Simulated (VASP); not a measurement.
**RbNa15S8 (a cell with a defect): electric field gradients with PBE**

RbNa15S8 (a cell with a defect):

```
CELL_PARAMETERS angstrom
0.00000 6.49831 6.49831
6.49831 0.00000 6.49831
6.49831 6.49831 0.00000
ATOMIC_POSITIONS crystal
Rb 0.12500 0.12500 0.12500
Na 0.12500 0.12500 0.62500
Na 0.12500 0.62500 0.12500
Na 0.12500 0.62500 0.62500
Na 0.62500 0.12500 0.12500
Na 0.62500 0.12500 0.62500
Na 0.62500 0.62500 0.12500
Na 0.62500 0.62500 0.62500
Na 0.37500 0.37500 0.37500
Na 0.37500 0.37500 0.87500
Na 0.37500 0.87500 0.37500
Na 0.37500 0.87500 0.87500
Na 0.87500 0.37500 0.37500
Na 0.87500 0.37500 0.87500
Na 0.87500 0.87500 0.37500
Na 0.87500 0.87500 0.87500
S 0.00000 0.00000 0.00000
S 0.00000 0.00000 0.50000
S 0.00000 0.50000 0.00000
S 0.00000 0.50000 0.50000
S 0.50000 0.00000 0.00000
S 0.50000 0.00000 0.50000
S 0.50000 0.50000 0.00000
S 0.50000 0.50000 0.50000
```

```yaml
Program: VASP 6.6.1
Task: electric field gradients
Functional: PBE
Potentials_or_basis: VASP PAW PBE potentials, release 64 (Rb_sv, Na_pv, S)
Cutoff: 520 eV
k_mesh: 3 × 3 × 3
Occupations: fermi-dirac, width 0.01 eV
Spin: no spin polarisation
Dipole_correction: no
Further_INCAR_settings: LREAL = Auto; ALGO = Fast; EDIFF = 1e-08; NBANDS = 99
```

The pressure is 2.8 GPa. The largest force is 1.331 eV/Å and the band gap on the k mesh is 2.45 eV, indirect (least direct gap 2.52 eV).

Forces on the atoms (eV/Å):
```
Rb   0.000  0.000  0.000
Na   0.000  0.000 -0.063
Na   0.000 -0.063  0.000
Na   0.063  0.000  0.000
Na  -0.063  0.000  0.000
Na   0.000  0.063  0.000
Na   0.000  0.000  0.063
Na   0.000  0.000  0.000
Na   0.000  0.000  0.000
Na   0.000  0.000  0.119
Na   0.000  0.119  0.000
Na  -0.119  0.000  0.000
Na   0.119  0.000  0.000
Na   0.000 -0.119  0.000
Na   0.000  0.000 -0.119
Na   0.000  0.000  0.000
S   -0.769 -0.769 -0.769
S    0.769  0.769 -0.769
S    0.769 -0.769  0.769
S   -0.008  0.008  0.008
S   -0.769  0.769  0.769
S    0.008 -0.008  0.008
S    0.008  0.008 -0.008
S   -0.008 -0.008 -0.008
```

Levels at points of the mesh, in eV from the valence-band top:
```
           k point  band 79  band 80  band 81  band 82  band 83  band 84
(0.00, 0.00, 0.00)    -0.07    -0.07    -0.07     2.45     3.74     3.74
```

Electric field gradients, principal values (V/Å²):
| atom | Vxx | Vyy | Vzz |
| --- | --- | --- | --- |
| 1 Rb | 0.002 | 0.002 | -0.003 |
| 2 Na | 0.234 | 0.310 | -0.544 |
| 3 Na | 0.234 | 0.310 | -0.544 |
| 4 Na | 0.239 | 0.304 | -0.543 |
| 5 Na | 0.234 | 0.310 | -0.544 |
| 6 Na | 0.239 | 0.304 | -0.543 |
| 7 Na | 0.239 | 0.304 | -0.543 |
| 8 Na | 0.003 | 0.003 | -0.006 |
| 9 Na | 0.003 | 0.003 | -0.006 |
| 10 Na | -0.419 | -1.004 | 1.423 |
| 11 Na | -0.419 | -1.004 | 1.423 |
| 12 Na | -0.413 | -1.010 | 1.423 |
| 13 Na | -0.419 | -1.004 | 1.423 |
| 14 Na | -0.413 | -1.010 | 1.423 |
| 15 Na | -0.413 | -1.010 | 1.423 |
| 16 Na | 0.003 | 0.003 | -0.006 |
| 17 S | 18.629 | 18.629 | -37.258 |
| 18 S | 18.628 | 18.629 | -37.257 |
| 19 S | 18.628 | 18.629 | -37.257 |
| 20 S | -0.076 | -0.078 | 0.154 |
| 21 S | 18.628 | 18.629 | -37.257 |
| 22 S | -0.076 | -0.078 | 0.154 |
| 23 S | -0.076 | -0.078 | 0.154 |
| 24 S | -0.076 | -0.076 | 0.153 |

Wall time 18 min on 1 thread of AMD EPYC 9R45 96-Core Processor (Zen 5) (shared host), peak memory 0.78 GiB.
